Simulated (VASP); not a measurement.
# BeCo (Pm-3m) in VASP: a series of runs

The runs below take BeCo through single point, relaxation of cell and atoms, with PBE.

Everything below comes from runs of VASP 6.6.1. Logs are shortened: lines on timing, memory, paths and dates and some standing lists are left out, and cuts for length are marked.

## 1. The undisturbed crystal

Symmetry: Pm-3m, No. 221, cubic system. The conventional cell has a = 2.593 Å, b = 2.593 Å, c = 2.593 Å, α = 90.00°, β = 90.00°, γ = 90.00°. Be (site symmetry m-3m) has 8 Co at 2.25 Å as nearest neighbours. Co (site symmetry m-3m) is surrounded by 8 Be at 2.25 Å.

## 2. Single point, PBE (Co -> Sn on all its sites, cell and atoms relaxed)

Contents of INCAR:

```
SYSTEM = BeSn
ALGO = Normal
EDIFF = 1E-7
ENCUT = 520
GGA = PE
ISIF = 2
ISMEAR = 0
LASPH = .True.
LCHARG = .False.
LREAL = .False.
LWAVE = .False.
NBANDS = 15
NELM = 100
PREC = Accurate
SIGMA = 0.1
```

Contents of KPOINTS:

```
k-points
0
Gamma
  8 8 8
  0 0 0
```

Contents of POSCAR:

```
BeSn
1.0
    3.3139751982      0.0000000000      0.0000000000
    0.0000000000      3.3139751982      0.0000000000
    0.0000000000      0.0000000000      3.3139751982
Be Sn
1 1
Direct
    0.0000000000      0.0000000000      0.0000000000
    0.5000000000      0.5000000000      0.5000000000
```

Potentials or basis: VASP PAW PBE potentials, release 64 (Be, Sn_d).

Run with:

```sh
cat potpaw_PBE.64/Be/POTCAR potpaw_PBE.64/Sn_d/POTCAR > POTCAR
mpirun -np 1 vasp_std > vasp.out
```

OUTCAR:

```text
SYSTEM = BeSn
   EDIFF = 1E-7
   ENCUT = 520
   GGA = PE
   ISIF = 2
   ISMEAR = 0
   LASPH = .True.
   LREAL = .False.
   NELM = 100
   PREC = Accurate

 ion  position               nearest neighbor table
   1  0.000  0.000  0.000-   2 2.87   2 2.87   2 2.87   2 2.87   2 2.87   2 2.87   2 2.87   2 2.87

   2  0.500  0.500  0.500-   1 2.87   1 2.87   1 2.87   1 2.87   1 2.87   1 2.87   1 2.87   1 2.87

  LATTYP: Found a simple cubic cell.
 ALAT       =     3.3139751982

  Lattice vectors:

 A1 = (   3.3139751982,   0.0000000000,   0.0000000000)
 A2 = (   0.0000000000,   3.3139751982,   0.0000000000)
 A3 = (   0.0000000000,   0.0000000000,   3.3139751982)

Analysis of symmetry for initial positions (statically):
=====================================================================
 Subroutine PRICEL returns:
 Original cell was already a primitive cell.

 Routine SETGRP: Setting up the symmetry group for a
 simple cubic supercell.

 Subroutine GETGRP returns: Found 48 space group operations
 (whereof 48 operations were pure point group operations)
 out of a pool of 48 trial point group operations.

The static configuration has the point symmetry O_h .

Analysis of symmetry for dynamics (positions and initial velocities):
=====================================================================
 Subroutine PRICEL returns:
 Original cell was already a primitive cell.

 Routine SETGRP: Setting up the symmetry group for a
 simple cubic supercell.

 Subroutine GETGRP returns: Found 48 space group operations
 (whereof 48 operations were pure point group operations)
 out of a pool of 48 trial point group operations.

The dynamic configuration has the point symmetry O_h .

 Subroutine INISYM returns: Found 48 space group operations
 (whereof 48 operations are pure point group operations),
 and found     1 'primitive' translations

----------------------------------------------------------------------------------------

                                     Primitive cell

  volume of cell :      36.3955

  direct lattice vectors                    reciprocal lattice vectors
     3.313975198  0.000000000  0.000000000     0.301752409  0.000000000  0.000000000
     0.000000000  3.313975198  0.000000000     0.000000000  0.301752409  0.000000000
     0.000000000  0.000000000  3.313975198     0.000000000  0.000000000  0.301752409

  length of vectors
     3.313975198  3.313975198  3.313975198     0.301752409  0.301752409  0.301752409

  position of ions in fractional coordinates (direct lattice)
     0.000000000  0.000000000  0.000000000
     0.500000000  0.500000000  0.500000000

  ion indices of the primitive-cell ions
   primitive index   ion index
                 1           1
                 2           2

----------------------------------------------------------------------------------------

 KPOINTS: k-points

Automatic generation of k-mesh.
 Grid dimensions read from file:
 generate k-points for:    8    8    8

 Generating k-lattice:

  Cartesian coordinates                     Fractional coordinates (reciprocal lattice)
     0.037719051  0.000000000  0.000000000     0.125000000  0.000000000  0.000000000
     0.000000000  0.037719051  0.000000000     0.000000000  0.125000000  0.000000000
     0.000000000  0.000000000  0.037719051     0.000000000  0.000000000  0.125000000

  Length of vectors
     0.037719051  0.037719051  0.037719051

  Shift w.r.t. Gamma in fractional coordinates (k-lattice)
     0.000000000  0.000000000  0.000000000

 Subroutine IBZKPT returns following result:
 ===========================================

 Found     35 irreducible k-points:

 Following reciprocal coordinates:
            Coordinates               Weight
  0.000000  0.000000  0.000000      1.000000
  0.125000  0.000000  0.000000      6.000000
  0.250000  0.000000  0.000000      6.000000
  0.375000  0.000000  0.000000      6.000000
  0.500000  0.000000  0.000000      3.000000
  0.125000  0.125000  0.000000     12.000000
[... 16 lines left out ...]
  0.375000  0.375000  0.125000     24.000000
  0.500000  0.375000  0.125000     24.000000
 [... further k-points ...]
   k-points           NKPTS =     35   k-points in BZ     NKDIM =     35   number of bands    NBANDS=     15
   number of dos      NEDOS =    301   number of ions     NIONS =      2
   total plane-waves  NPLWV =  21952
   dimension x,y,z NGX =    28 NGY =   28 NGZ =   28
   dimension x,y,z NGXF=    56 NGYF=   56 NGZF=   56
   ions per type =               1   1
   NGX,Y,Z   is equivalent  to a cutoff of  14.05, 14.05, 14.05 a.u.
   NGXF,Y,Z  is equivalent  to a cutoff of  28.09, 28.09, 28.09 a.u.
 SYSTEM =  BeSn
   PREC   = accura    normal or accurate (medium, high low for compatibility)
   ISTART =      0    job   : 0-new  1-cont  2-samecut
   ICHARG =      2    charge: 1-file 2-atom 10-const
   ISPIN  =      1    spin polarized calculation?
   LNONCOLLINEAR =      F non collinear calculations
   LSORBIT =      F    spin-orbit coupling
   LASPH  =      T    aspherical Exc in radial PAW
   ENCUT  =  520.0 eV  38.22 Ry    6.18 a.u.   6.16  6.16  6.16*2*pi/ulx,y,z
   NELM   =    100;   NELMIN=  2; NELMDL= -5     # of ELM steps
   EDIFF  = 0.1E-06   stopping-criterion for ELM
   LREAL  =      F    real-space projection
   EDIFFG = 0.1E-05   stopping-criterion for IOM
   NSW    =      0    number of steps for IOM
   IBRION =     -1    ionic relax: 0-MD 1-quasi-New 2-CG
   NFREE  =      0    steps in history (QN), initial steepest desc. (CG)
   ISIF   =      2    stress and relaxation
   ISYM   =      2    0-nonsym 1-usesym 2-fastsym
   POTIM  = 0.5000    time-step for ionic-motion
   TEBEG  =    0.0;   TEEND  =   0.0 temperature during run
   PSTRESS=    0.0 pullay stress
   NELECT =      16.0000    total number of electrons
   NUPDOWN=      -1.0000    fix difference up-down
   EMIN   =  10.00;   EMAX   =-10.00  energy-range for DOS
   EFERMI =   0.00;   METHOD = LEGACY
   ISMEAR =     0;   SIGMA  =   0.10  broadening in eV -4-tet -1-fermi 0-gaus
   EFERMI_NEDOS =   21; number of points for ismear=-14 and -15
   IALGO  =     38    algorithm
   IMIX   =      4    mixing-type and parameters
     AMIX     =   0.40;   BMIX     =  1.00
     AMIX_MAG =   1.60;   BMIX_MAG =  1.00
  volume/ion in A,a.u.               =      18.20       122.80
  Fermi-wavevector in a.u.,A,eV,Ry     =   1.244798  2.352327 21.082530  1.549522
  Thomas-Fermi vector in A             =   2.379049
   LORBIT       =      0    0 simple, 1 ext, 2 COOP (PROOUT), +10 PAW based schemes
   GGA     = PE    functional components
   LHFCALC =     F    Hartree Fock is set to
   AEXX    =    0.0000 exact exchange contribution
   IVDW    =     0    specifies the selected vdW correction
   LEPSILON=     F    determine dielectric tensor
   LRPA    =     F    only Hartree local field effects (RPA)
 non-spin polarized calculation
 Gauss-broadening in eV      SIGMA  =   0.10
  energy-cutoff  :      520.00
  volume of cell :       36.40
 maximum number of plane-waves:       992
 NGX is ok and might be reduce to    28
   NGX = 13   NGY = 13   NGZ = 13

 number of electron      16.0000006 magnetization

 Free energy of the ion-electron system (eV)
  ---------------------------------------------------
  ext. energy  EPLUGINS =         0.00000000
  ---------------------------------------------------
  free energy    TOTEN  =        -6.26041139 eV

  energy without entropy =       -6.25658049  energy(sigma->0) =       -6.25849594

 E-fermi :   7.8653     XC(G=0): -10.3884

 val. band max:        7.7018978197   @ k =   0.5000   0.5000   0.5000
 cond. band min:       7.9051760819   @ k =   0.5000   0.2500   0.2500
 fundamental gap:      0.2032782622
 Fermi energy:         7.8653039278

 k-point     1 :       0.0000    0.0000    0.0000
  band No.  band energies     occupation
      1     -13.7529      2.00000
      2     -13.7529      2.00000
      3     -13.5667      2.00000
      4     -13.5667      2.00000
      5     -13.5667      2.00000
      6      -3.4988      2.00000
      7       8.7685      0.00000
      8       8.7685      0.00000
      9       8.7685      0.00000
     10      11.5350      0.00000
     11      13.3308      0.00000
     12      13.3308      0.00000
     13      18.9181      0.00000
     14      18.9181      0.00000
     15      18.9181      0.00000

 k-point     2 :       0.1250    0.0000    0.0000
  band No.  band energies     occupation
      1     -13.7515      2.00000
      2     -13.7290      2.00000
      3     -13.5750      2.00000
      4     -13.5750      2.00000
      5     -13.5660      2.00000
      6      -3.2931      2.00000
      7       7.0785      2.00000
      8       9.0049      0.00000
      9       9.0049      0.00000
     10      11.9520      0.00000
     11      13.5068      0.00000
     12      14.9237      0.00000
     13      18.1276      0.00000
     14      18.1276      0.00000
     15      18.4263      0.00000

 k-point     3 :       0.2500    0.0000    0.0000
  band No.  band energies     occupation
      1     -13.7479      2.00000
      2     -13.6713      2.00000
      3     -13.5950      2.00000
      4     -13.5950      2.00000
      5     -13.5642      2.00000
      6      -2.6826      2.00000
      7       4.5918      2.00000
      8       9.7035      0.00000
      9       9.7035      0.00000
     10      12.3566      0.00000
     11      14.0357      0.00000
     12      16.2780      0.00000
     13      16.2780      0.00000
     14      16.3710      0.00000
     15      19.0759      0.00000
[... 343 lines left out ...]
 k-point    23 :       0.3750    0.3750    0.1250
  band No.  band energies     occupation
      1     -13.6768      2.00000
      2     -13.6496      2.00000
      3     -13.6192      2.00000
      4     -13.6184      2.00000
      5     -13.5267      2.00000
      6       0.3291      2.00000
      7       4.1332      2.00000
      8       4.5928      2.00000
      9       8.0749      0.00304
     10      10.8026      0.00000
     11      13.1326      0.00000
     12      14.3578      0.00000
     13      15.7622      0.00000
     14      20.1308      0.00000
     15      21.4554      0.00000

 k-point    24 :       0.5000    0.3750    0.1250
  band No.  band energies     occupation
      1     -13.6874      2.00000
      2     -13.6441      2.00000
      3     -13.6271      2.00000
      4     -13.6176      2.00000
      5     -13.5056      2.00000
      6       1.1800      2.00000
      7       3.0586      2.00000
      8       5.1291      2.00000
      9       6.9892      2.00000
     10      11.9462      0.00000
     11      12.1473      0.00000
     12      14.5781      0.00000
     13      15.2341      0.00000
     14      20.6010      0.00000
     15      20.6356      0.00000

 [... further k-points ...]

------------------------ aborting loop because EDIFF is reached ----------------------------------------

  FORCE on cell =-STRESS in cart. coord.  units (eV):
  Direction    XX          YY          ZZ          XY          YZ          ZX
  --------------------------------------------------------------------------------------
  -------------------------------------------------------------------------------------
  Total        0.0196238      0.0196238      0.0196238      0.0000000      0.0000000      0.0000000
  in kB        0.8638630      0.8638630      0.8638630      0.0000000      0.0000000      0.0000000
  external PRESSURE =       0.8638630 kB  Pullay stress =       0.0000000 kB

 VOLUME and BASIS-vectors are now :
 -----------------------------------------------------------------------------
  energy-cutoff  :      520.00
  volume of cell :       36.40
      direct lattice vectors                 reciprocal lattice vectors
     3.313975198  0.000000000  0.000000000     0.301752409  0.000000000  0.000000000
     0.000000000  3.313975198  0.000000000     0.000000000  0.301752409  0.000000000
     0.000000000  0.000000000  3.313975198     0.000000000  0.000000000  0.301752409

 POSITION                                       TOTAL-FORCE (eV/Angst)
 -----------------------------------------------------------------------------------
      0.00000      0.00000      0.00000         0.000000      0.000000      0.000000
      1.65699      1.65699      1.65699         0.000000      0.000000      0.000000
 -----------------------------------------------------------------------------------
    total drift:                                0.000000      0.000000      0.000000

  FREE ENERGIE OF THE ION-ELECTRON SYSTEM (eV)
  ---------------------------------------------------
  free  energy   TOTEN  =        -6.2604113904 eV

  energy  without entropy=       -6.2565804897  energy(sigma->0) =       -6.25849594
```

Run time: 14 s. Hardware: 1 thread of Intel Xeon Platinum 8488C (Sapphire Rapids), shared host; peak memory 0.16 GiB.

Results:

* Free energy: -6.2604 eV
* Pressure: 0.1 GPa
* Band gap on the k mesh: none (metal or under the smearing width)

(Continued in part 2 of 2.)
